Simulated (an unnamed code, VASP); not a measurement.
# AlAs: VASP beside the unnamed code

Wanted: the spread between two codes on one cell, functional and k mesh. The cell is taken from a series of runs on this material, whose earlier steps may have relaxed, scaled, displaced or heated it; both programs get it as it stands.

Calculated with the unnamed code; plane waves, with VASP 6.6.1 beside it; LDA.

### 1. The structure

Symmetry: Imm2, No. 44, orthorhombic system. Conventional cell: a = 3.821 Å, b = 3.985 Å, c = 5.735 Å, α = 90.00°, β = 90.00°, γ = 90.00°. Al has 4 As at 2.41 to 2.43 Å nearest. As has 4 Al at 2.41 to 2.43 Å nearest. Farther neighbours are not listed.

### 2. The unnamed code: zone-centre phonons, LDA, pair 1

The unnamed code runs on its PAW soft_1 files.

Second derivatives magnify differences that forces hide, and they need a tight electronic threshold.

File input.yaml:

```yaml
crystal:
  lattice:
    - [-0.0578700516, 2.7597292958, 2.8676660887]
    - [2.7597292958, -0.0578700516, 2.8676660887]
    - [2.7018592442, 2.7018592442, 0.0]
  atoms:
    - { symbol: Al, position: [0.0031814291, 0.0031814291, -0.0031814291] }
    - { symbol: As, position: [0.7468185709, 0.7468185709, 0.7531814291] }
kpoints:
  mp_grid: { grid: [12, 12, 12] }
hamiltonian:
  xc: lda
  pseudopotentials: { kind: paw, paw: { folder: soft_1 }, xc_functional: pbe }
scf:
  occupations: { method: fixed }
output:
  eigenvalues: true
phonons:
  method: dfpt
```

Command:

```console
> dft run input.yaml --threads 4 --pin off --max-ram 10240MiB --backend cpu --events-out ev --progress --plain --runs-dir out
```

Numbers of over 12 decimals in the logs are rounded to 6 here.

The program printed:

```text
zone centre: on kpoints.mp_grid the ground state, and the responses unless they are solved on pairs of k-points, stand on 476 of the mesh's 1728 k-points, reduced under 2 symmetry operations, with k and −k counted as one. Each operation leaves every solved displacement unchanged or reverses it
Engine: dft, aarch64-unknown-linux-gnu
Pseudopotentials: kind: paw
Pseudopotential: Al, paw, valence charge 3, recommended cutoff 420 eV (normal), soft_1/Al.paw
Pseudopotential: As, paw, valence charge 15, recommended cutoff 420 eV (normal), soft_1/As.paw
Functional definition: SPW92
  exchange = slater_x
  correlation = pw_c
Crystal: 2 atoms, lattice volume = 43.662 Å³
Basis set: ecut = 420 eV, 873 PW (Γ), exchange–correlation on 54×54×54 points (8 copies of the dense FFT grid, shifted against one another)
Bands: 13, of which v1, the nominal top of the filled ones, is band 9 counted from 1 (8 counted from 0)
Symmetry: 4 space group operations
k-points: 476 of 1728 (irreducible under 2 space group operations, time reversal used)
Non-local potential: Al, projectors of the file, l = 0: 2, l = 1: 2, l = 2: 1
Non-local potential: As, projectors of the file, l = 0: 2, l = 1: 2, l = 2: 3, l = 3: 1
PAW form: soft (Blöchl's): semilocal exchange-correlation on the pseudo side does not see the compensation charge
PAW frozen core: Al, regenerated for the run's functional, and the local potential with it (the file was generated under x = pbe(κ = 0.804, μ = 0.219515), c = pbe(β = 0.066725))
PAW frozen core: As, regenerated for the run's functional, and the local potential with it (the file was generated under x = pbe(κ = 0.804, μ = 0.219515), c = pbe(β = 0.066725))
PAW one-centre angular grid: Al, 110 points (default); XC on 64 Gauss nodes
PAW one-centre angular grid: As, 590 points (default); XC on 64 Gauss nodes
Initial density: superposition of atomic densities (chi_scale 0.1, normalization cell, long waves kept (reshape's long-wave potential 0.00 eV rms))
Initial wavefunctions: pseudopotential atomic-orbital guess
Functional: x = slater, c = lda
SCF iter   1: F=—  HF=-5287.746920 eV  |F-HF|=—  |Δ(HF+E_count)|=         —  Δρ=3.89e-2  dr2=7.91e-1  ethr=3.10e-3  ⟨swp⟩=4.6  Hψ=31894  notcnv=0  defer=860
preconditioner: auto → none  [insulator: Δε(μ)=1.559 eV  Ē_g=10.322 eV  n_scr=14 (ndim 8)  ℏωp=15.9 eV  f_vac=0.000  ε∞_Penn≈3.4]
SCF iter   2: F=—  HF=-5287.499790 eV  |F-HF|=—  |Δ(HF+E_count)|=   2.47e-1  Δρ=1.62e-2  dr2=8.46e-2  ethr=3.10e-3  ⟨swp⟩=2.1  Hψ=11507  notcnv=0  defer=841
SCF iter   3: F=—  HF=-5287.473201 eV  |F-HF|=—  |Δ(HF+E_count)|=   2.66e-2  Δρ=4.25e-3  dr2=8.06e-3  ethr=4.70e-4  ⟨swp⟩=2.4  Hψ=11193  notcnv=0  defer=899
SCF iter   4: F=—  HF=-5287.469675 eV  |F-HF|=—  |Δ(HF+E_count)|=   3.53e-3  Δρ=9.55e-4  dr2=2.23e-4  ethr=4.48e-5  ⟨swp⟩=2.0  Hψ=11418  notcnv=0  defer=951
SCF iter   5: F=—  HF=-5287.469624 eV  |F-HF|=—  |Δ(HF+E_count)|=   5.13e-5  Δρ=1.69e-4  dr2=4.74e-6  ethr=1.24e-6  ⟨swp⟩=3.0  Hψ=9074  notcnv=0  defer=952
SCF iter   6: F=—  HF=-5287.469624 eV  |F-HF|=—  |Δ(HF+E_count)|=   3.24e-7  Δρ=2.16e-5  dr2=7.51e-8  ethr=2.63e-8  ⟨swp⟩=2.0  Hψ=9167  notcnv=0
SCF iter   7: F=—  HF=-5287.469624 eV  |F-HF|=—  |Δ(HF+E_count)|=   5.59e-8  Δρ=9.82e-7  dr2=4.25e-10  ethr=4.17e-10  ⟨swp⟩=2.4  Hψ=9657  notcnv=0
SCF iter   8: F=-5287.469624 eV  HF=-5287.469624 eV  |F-HF|=1.36e-11  |Δ(HF+E_count)|=  1.40e-10  Δρ=2.01e-7  dr2=1.09e-11  ethr=1.00e-12  ⟨swp⟩=7.7  Hψ=36941  notcnv=0
SCF 1 converged in 8 iterations: F = -5287.469624 eV  dr2 = 1.09e-11
  greatest PAW one-centre occupation: 0.999 electrons in one spin orbital (limit 2), on the As atom at site 1 (counted from 0), in its partial waves of l = 2
DFPT response loops at Γ: preconditioner auto → none (the input reference at scf.mixing.eps_inf says where Resta's filter doesn't serve); β = 0.50; Broyden in place of MSR1
SCF converged after 8 iterations
Free energy (F): -5287.469624 eV
Harris-Foulkes:  -5287.469624 eV  (|F-HF|=1.36e-11)
Internal energy: -5287.469624 eV  (E = F + TS)
E sigma→0 (E₀):  -5287.469624 eV
Fermi energy:    6.560866 eV
--- Per-component energies (eV) ---
  E_band       = -270.490303
  E_kinetic    = 122.407343
  E_local      = -2357.306517  (includes V_loc(G=0)·N_el)
  E_nonlocal   = -378.791611
  E_hartree    = 1284.884953
  E_xc         = -108.281065
  E_vxc        = -104.346113  (∫ρ·V_xc dr)
  E_paw        = -2377.635944  (= ΣΔE_a)
  E_vpaw       = -122.223186  (= ΣTr[D̂ρ^β])
  E_aug_tail   = -0.000011  (compensation charges beyond the density's cutoff)
  E_ewald      = -1474.877718
  E_core_change = 2.130946  (= ΣΔE_core)
  E_smearing   = -0.000000  (= −TS)
  E_closure    = 0.000000  (closes the sum)
  Σ components = -5287.469624   (vs F -5287.469624, Δ=0.00e0)
--- Band table (eV; the first three rows and the last of 476) ---
  k-point 0: bands = [... 5 lower, -5.8452, 6.1315, 6.1485, 6.5609, 8.3500, 10.3491, 10.7245, 10.8638]
  k-point 1: bands = [... 5 lower, -5.7709, 5.5722, 6.0789, 6.2224, 8.8146, 10.5026, 10.8356, 11.0220]
  k-point 2: bands = [... 5 lower, -5.5542, 4.2541, 5.9108, 5.9489, 9.0085, 10.8583, 11.0326, 11.8170]
  k-point 475: bands = [... 5 lower, -3.8656, 0.5392, 3.9507, 4.4896, 7.6099, 8.8372, 16.7597, 16.8616]
--- Phonons (Γ-DFPT): 4 representative perturbations + reference, on 476 of 1728 k-points (Σ response iterations 13) ---
  k mesh reduced under 2 symmetry operations, with k and −k counted as one. Each operation leaves every solved displacement unchanged or reverses it
  ASR residual: 7.493e-5 → 0.000e0 eV/Å²; symmetrization residual: 1.855e-6 eV/Å²
  ASR residual per site (eV/Å²): 2.49e-5 7.49e-5
  Γ frequencies (cm⁻¹): 0.00 0.00 0.00 361.27 366.02 369.86
  non-analytic LO–TO correction: not included (Born effective charges unavailable; polar crystals: no LO–TO splitting at Γ)
```

Elapsed: 28 s, on 4 threads of Arm Neoverse V2, shared host; peak memory 0.98 GiB.

In the SCF lines HF is the Harris–Foulkes energy and dr2 the Hartree energy of the density residual, in eV; the loop may stop once dr2 is under the threshold and the program's other checks hold. Hψ counts applications of the Hamiltonian.

### 3. VASP: zone-centre phonons, LDA, pair 1

The same cell, functional (in two slightly different forms) and mesh now go to VASP, with its own data sets.

Lines of VASP's logs that name or quote its potential files are left out.

File INCAR:

```
SYSTEM = AlAs
PREC = Accurate
ENCUT = 500
EDIFF = 1E-08
NELM = 120
ISMEAR = 0
SIGMA = 0.01
LREAL = .FALSE.
ALGO = Normal
GGA = CA
NBANDS = 10
LORBIT = 11
LWAVE = .FALSE.
LCHARG = .FALSE.
ISIF = 2
IBRION = 8
LASPH = .TRUE.
GGA_COMPAT = .FALSE.
EFERMI = MIDGAP
KPAR = 2
```

File POSCAR:

```
AlAs
1.0
   -0.0578700516      2.7597292958      2.8676660887
    2.7597292958     -0.0578700516      2.8676660887
    2.7018592442      2.7018592442      0.0000000000
Al As
1 1
Direct
    0.0031814291      0.0031814291      0.9968185709
    0.7468185709      0.7468185709      0.7531814291
```

File KPOINTS:

```
Automatic mesh
0
Gamma
12 12 12
0 0 0
```

Potentials, in the order of the species: Al and As (LDA family, release 64).

Command:

```console
> mpirun -np 2 vasp_std
```

The program printed:

```text
[banner, memory and clock lines left out]
running    2 mpi-ranks, on    1 nodes
 distrk:  each k-point on    1 cores,    2 groups
 distr:  one band on    1 cores,    1 groups

 POSCAR found type information on POSCAR AlAs
 POSCAR found :  2 types and       2 ions
 LDA part: xc-table for (Slater(with rela. corr.)+CA(PZ))
 , standard interpolation
 POSCAR, INCAR and KPOINTS ok, starting setup
 FFT: planning ... GRIDC
 FFT: planning ... GRID_SOFT
 FFT: planning ... GRID
 WAVECAR not read
 entering main loop
       N       E                     dE             d eps       ncg     rms          rms(c)
DAV:   1     0.129984174514E+02    0.12998E+02   -0.30047E+03  5632   0.584E+02
DAV:   2    -0.989722077740E+01   -0.22896E+02   -0.21877E+02  7352   0.906E+01
DAV:   3    -0.108136288281E+02   -0.91641E+00   -0.91481E+00  6912   0.189E+01
DAV:   4    -0.108198463376E+02   -0.62175E-02   -0.62171E-02  6820   0.183E+00
DAV:   5    -0.108199143408E+02   -0.68003E-04   -0.68003E-04  6596   0.182E-01    0.349E+00
DAV:   6    -0.105520791365E+02    0.26784E+00   -0.42877E-01  6060   0.256E+00    0.197E+00
DAV:   7    -0.104908299018E+02    0.61249E-01   -0.20368E-01  6754   0.186E+00    0.672E-01
DAV:   8    -0.104873680997E+02    0.34618E-02   -0.13988E-02  6014   0.592E-01    0.893E-02
DAV:   9    -0.104873304303E+02    0.37669E-04   -0.75706E-04  6222   0.152E-01    0.397E-02
DAV:  10    -0.104873386933E+02   -0.82630E-05   -0.40802E-05  6234   0.344E-02    0.123E-02
DAV:  11    -0.104873401580E+02   -0.14647E-05   -0.32421E-06  6662   0.109E-02    0.729E-03
DAV:  12    -0.104873397411E+02    0.41699E-06   -0.14109E-06  6060   0.495E-03    0.492E-04
DAV:  13    -0.104873397469E+02   -0.58598E-08   -0.64802E-08  6816   0.159E-03
   1 F= -.10487340E+02 E0= -.10487340E+02  d E =0.000000E+00
 Linear response reoptimize wavefunctions to high precision
DAV:   1    -0.104873397478E+02   -0.84418E-09   -0.17933E-09  6088   0.251E-04
DAV:   2    -0.104873397478E+02   -0.44338E-11   -0.97096E-11  3118   0.642E-05
 Linear response DOF=           4
 Linear response progress:
  Degree of freedom:   1/  4
       N       E                     dE             d eps       ncg     rms          rms(c)
RMM:   1    -0.707184612127E-02   -0.70718E-02   -0.29624E-04 41737   0.538E-01
RMM:   2    -0.590249692094E-02    0.11693E-02   -0.47823E-04 26863   0.134E-01    0.501E-02
RMM:   3    -0.584326970167E-02    0.59227E-04   -0.14266E-05 28910   0.246E-02    0.303E-02
RMM:   4    -0.581369354896E-02    0.29576E-04   -0.10094E-05 28279   0.208E-02    0.225E-03
RMM:   5    -0.580611805269E-02    0.75755E-05   -0.24301E-07 29915   0.293E-03    0.667E-04
RMM:   6    -0.580338071019E-02    0.27373E-05   -0.25904E-09 29724   0.841E-04    0.220E-04
RMM:   7    -0.580299331324E-02    0.38740E-06   -0.99892E-10 30050   0.214E-04    0.416E-05
RMM:   8    -0.580296741459E-02    0.25899E-07   -0.13685E-10 30392   0.358E-05    0.169E-05
RMM:   9    -0.580297137876E-02   -0.39642E-08    0.67319E-10 30625   0.145E-05    0.238E-06
 first order change of Fermi-energy   0.33726E-05
 force on displaced ion       1 direction 1 :  -9.782  -0.127  -0.000
 Linear response progress:
  Degree of freedom:   2/  4
       N       E                     dE             d eps       ncg     rms          rms(c)
RMM:   1    -0.712704427944E-02   -0.71270E-02    0.19562E-03 12946   0.551E-01
RMM:   2    -0.608103986112E-02    0.10460E-02   -0.46735E-04  8727   0.132E-01    0.515E-02
RMM:   3    -0.603176493982E-02    0.49275E-04   -0.16225E-05  9258   0.258E-02    0.309E-02
RMM:   4    -0.601808933056E-02    0.13676E-04   -0.11943E-05  9044   0.214E-02    0.300E-03
RMM:   5    -0.601048010736E-02    0.76092E-05   -0.39862E-07  9483   0.349E-03    0.690E-04
RMM:   6    -0.600796062883E-02    0.25195E-05   -0.25568E-08  9541   0.851E-04    0.279E-04
RMM:   7    -0.600741544036E-02    0.54519E-06   -0.10500E-08  9555   0.250E-04    0.725E-05
RMM:   8    -0.600730873566E-02    0.10670E-06   -0.15415E-09  9663   0.594E-05    0.180E-05
RMM:   9    -0.600732673241E-02   -0.17997E-07   -0.11993E-10  9826   0.173E-05    0.450E-06
RMM:  10    -0.600732294588E-02    0.37865E-08    0.76681E-10  9846   0.687E-06    0.898E-07
 first order change of Fermi-energy   0.13659E+01
 force on displaced ion       1 direction 3 :  -0.000  -0.000 -10.130
 Linear response progress:
  Degree of freedom:   3/  4
       N       E                     dE             d eps       ncg     rms          rms(c)
RMM:   1    -0.459863023688E-01   -0.45986E-01    0.82748E-02 40505   0.118E+00
RMM:   2    -0.460528574669E-01   -0.66555E-04   -0.89138E-04 27747   0.200E-01    0.883E-02
RMM:   3    -0.462051255230E-01   -0.15227E-03   -0.74145E-05 28781   0.439E-02    0.500E-02
RMM:   4    -0.465836611325E-01   -0.37854E-03   -0.62585E-05 28204   0.391E-02    0.650E-03
RMM:   5    -0.465786467316E-01    0.50144E-05   -0.18709E-06 29542   0.773E-03    0.219E-03
RMM:   6    -0.465739536909E-01    0.46930E-05   -0.39250E-08 30466   0.110E-03    0.131E-03
RMM:   7    -0.465710400111E-01    0.29137E-05   -0.19626E-09 30236   0.353E-04    0.199E-04
RMM:   8    -0.465708423559E-01    0.19766E-06    0.20702E-10 30963   0.781E-05    0.175E-05
RMM:   9    -0.465708731804E-01   -0.30824E-07    0.23643E-10 31136   0.195E-05    0.281E-06
RMM:  10    -0.465708808985E-01   -0.77181E-08    0.10015E-09 31849   0.669E-06    0.203E-06
 first order change of Fermi-energy   0.82656E-04
 force on displaced ion       2 direction 1 :  -9.783  -0.126   0.001
 Linear response progress:
  Degree of freedom:   4/  4
       N       E                     dE             d eps       ncg     rms          rms(c)
RMM:   1    -0.462184619886E-01   -0.46218E-01    0.86859E-02 12759   0.118E+00
RMM:   2    -0.463381628682E-01   -0.11970E-03   -0.90974E-04  9014   0.200E-01    0.923E-02
RMM:   3    -0.464955095882E-01   -0.15735E-03   -0.90856E-05  9190   0.470E-02    0.518E-02
RMM:   4    -0.468909206357E-01   -0.39541E-03   -0.76317E-05  9001   0.417E-02    0.706E-03
RMM:   5    -0.468870184438E-01    0.39022E-05   -0.24354E-06  9410   0.867E-03    0.239E-03
RMM:   6    -0.468811695203E-01    0.58489E-05   -0.41284E-08  9726   0.123E-03    0.126E-03
RMM:   7    -0.468793529673E-01    0.18166E-05   -0.97299E-09  9648   0.347E-04    0.247E-04
RMM:   8    -0.468790748486E-01    0.27812E-06   -0.11547E-09  9801   0.968E-05    0.223E-05
RMM:   9    -0.468789652630E-01    0.10959E-06    0.44525E-10  9990   0.243E-05    0.893E-06
RMM:  10    -0.468789833942E-01   -0.18131E-07    0.13172E-11 10028   0.107E-05    0.219E-06
RMM:  11    -0.468789846159E-01   -0.12217E-08   -0.26233E-09  8554   0.477E-06    0.105E-06
 first order change of Fermi-energy  -0.13653E+01
 force on displaced ion       2 direction 3 :   0.000   0.000 -10.132
 Linear response finished
```

Hardware: 2 MPI ranks of Intel Xeon Platinum 8488C (Sapphire Rapids), shared host.

OUTCAR, selected parts (step 3):

```text
ion  position               nearest neighbor table
   1  0.003  0.003  0.997-   2 2.41   2 2.41   2 2.43   2 2.43
   2  0.747  0.747  0.753-   1 2.41   1 2.41   1 2.43   1 2.43

  LATTYP: Found a body centered orthorhombic cell.
 ALAT       =     3.8210059868
 B/A-ratio  =     1.0428372068
 C/A-ratio  =     1.5010005735

 Subroutine GETGRP returns: Found  4 space group operations
 (whereof  4 operations were pure point group operations)

The static configuration has the point symmetry C_2v.

 Found    280 irreducible k-points:

   k-points           NKPTS =    280   k-points in BZ     NKDIM =    280   number of bands    NBANDS=     10

   dimension x,y,z NGX =    30 NGY =   30 NGZ =   28
   dimension x,y,z NGXF=    60 NGYF=   60 NGZF=   56

   ENCUT  =  500.0 eV  36.75 Ry    6.06 a.u.   7.26  7.26  6.97*2*pi/ulx,y,z

   NELECT =       8.0000    total number of electrons

 k-points in reciprocal lattice and weights: Automatic mesh
   0.00000000  0.00000000  0.00000000       0.001
   0.08333333 -0.00000000  0.00000000       0.002
   0.16666667 -0.00000000  0.00000000       0.002
   0.25000000 -0.00000000  0.00000000       0.002
   0.33333333  0.00000000  0.00000000       0.002
   0.41666667 -0.00000000  0.00000000       0.002
   0.50000000 -0.00000000  0.00000000       0.001
   0.08333333  0.08333333  0.00000000       0.001
   0.16666667  0.08333333  0.00000000       0.002
[...]
0.25000000  0.25000000  0.50000000       0.001
  -0.25000000  0.25000000  0.50000000       0.001

 average (electrostatic) potential at core
       1 -73.9984       2 -52.6580

  Total        0.7583650      0.7583650      0.1107710      0.6578030      0.0000000      0.0000000
  in kB       27.8284049     27.8284049      4.0647714     24.1382569      0.0000000      0.0000000
  external PRESSURE =      19.9071937 kB  Pullay stress =       0.0000000 kB

  energy-cutoff  :      500.00
  volume of cell :       43.66
      direct lattice vectors                 reciprocal lattice vectors
    -0.057870052  2.759729296  2.867666089    -0.177456032  0.177456032  0.174357817
     2.759729296 -0.057870052  2.867666089     0.177456032 -0.177456032  0.174357817
     2.701859244  2.701859244  0.000000000     0.185057753  0.185057753 -0.174357817

 POSITION                                       TOTAL-FORCE (eV/Angst)
 -----------------------------------------------------------------------------------
      2.70186      2.70186      0.01825         0.000000      0.000000      0.005899
      4.05279      4.05279      4.28325        -0.000000     -0.000000     -0.005899
 -----------------------------------------------------------------------------------
    total drift:                               -0.000008     -0.000008      0.000039

 Eigenvectors and eigenvalues of the dynamical matrix
 ----------------------------------------------------

   1 f  =   11.171971 THz    70.195567 2PiTHz  372.656856 cm-1    46.203541 meV
             X         Y         Z           dx          dy          dz
      2.701859  2.701859  0.018247     0.000000    0.000000    0.857436
      4.052789  4.052789  4.283253     0.000000    0.000000   -0.514590

   2 f  =   11.048825 THz    69.421813 2PiTHz  368.549122 cm-1    45.694247 meV
             X         Y         Z           dx          dy          dz
      2.701859  2.701859  0.018247     0.606308    0.606308    0.000000
      4.052789  4.052789  4.283253    -0.363855   -0.363855    0.000000

   3 f  =   10.906847 THz    68.529742 2PiTHz  363.813262 cm-1    45.107075 meV
             X         Y         Z           dx          dy          dz
      2.701859  2.701859  0.018247    -0.606304    0.606304    0.000000
      4.052789  4.052789  4.283253     0.363862   -0.363862    0.000000

   4 f/i=    0.000128 THz     0.000803 2PiTHz    0.004263 cm-1     0.000529 meV
             X         Y         Z           dx          dy          dz
      2.701859  2.701859  0.018247     0.363856    0.363855    0.000000
      4.052789  4.052789  4.283253     0.606308    0.606308    0.000000

   5 f/i=    0.000239 THz     0.001502 2PiTHz    0.007974 cm-1     0.000989 meV
             X         Y         Z           dx          dy          dz
      2.701859  2.701859  0.018247     0.363862   -0.363862    0.000000
      4.052789  4.052789  4.283253     0.606304   -0.606304    0.000000

   6 f/i=    0.000403 THz     0.002534 2PiTHz    0.013450 cm-1     0.001668 meV
             X         Y         Z           dx          dy          dz
      2.701859  2.701859  0.018247     0.000000    0.000000   -0.514590
      4.052789  4.052789  4.283253     0.000000    0.000000   -0.857436

 ELASTIC MODULI CONTR FROM IONIC RELAXATION (kBar)
 Direction    XX          YY          ZZ          XY          YZ          ZX
 --------------------------------------------------------------------------------
 XX          -1.5207     -1.5207     -3.4680    -20.5745      0.0000     -0.0000
 YY          -1.5207     -1.5207     -3.4680    -20.5745      0.0000     -0.0000
 ZZ          -3.4680     -3.4680     -7.9087    -46.9200      0.0000     -0.0000
 XY         -20.5745    -20.5745    -46.9200   -278.3638      0.0000     -0.0000
 YZ           0.0000      0.0000      0.0000      0.0000   -300.1562    -47.8667
 ZX          -0.0000     -0.0000     -0.0000     -0.0000    -47.8667   -293.1233
 --------------------------------------------------------------------------------
```

### 4. Comparison

Known differences besides the potentials themselves: the two LDA forms differ slightly; fixed occupations in the unnamed code, narrow Gaussian smearing in VASP; the data sets hold 18 valence electrons in the unnamed code (on its PAW soft_1 files) and 8 in VASP; the cutoff is 420 eV in the unnamed code and 500 eV in VASP; VASP's log shows a relativistic correction to its local exchange, the unnamed code's none. Total energies have different zeros and are not compared.

Both answers:

| quantity | unnamed code | VASP | difference |
| --- | --- | --- | --- |
| optical mode 1 (cm⁻¹) | 361.3 | 363.8 | -0.70 % |
| optical mode 2 (cm⁻¹) | 366.0 | 368.5 | -0.69 % |
| optical mode 3 (cm⁻¹) | 369.9 | 372.7 | -0.75 % |

Modes are paired by rising frequency, not by their patterns, so a pair may set unlike modes beside each other; they are those without the splitting of longitudinal modes.

[end of part 1 of 2]

[Lines on the potential files, build, host, timing and source positions are cut from VASP's logs without a mark.]

[Logs are printed without paths, hosts, clocks, repeated set-up lines and the standing remarks that a program may print on its own settings, such as how far it seeks lower states.]

[Hosts, paths, dates, database ids (printed as entryN), source tags and the programs' standing remarks are cut or masked in the printed files.]

[VASP runs that did not converge can be left out without a line of their own.]
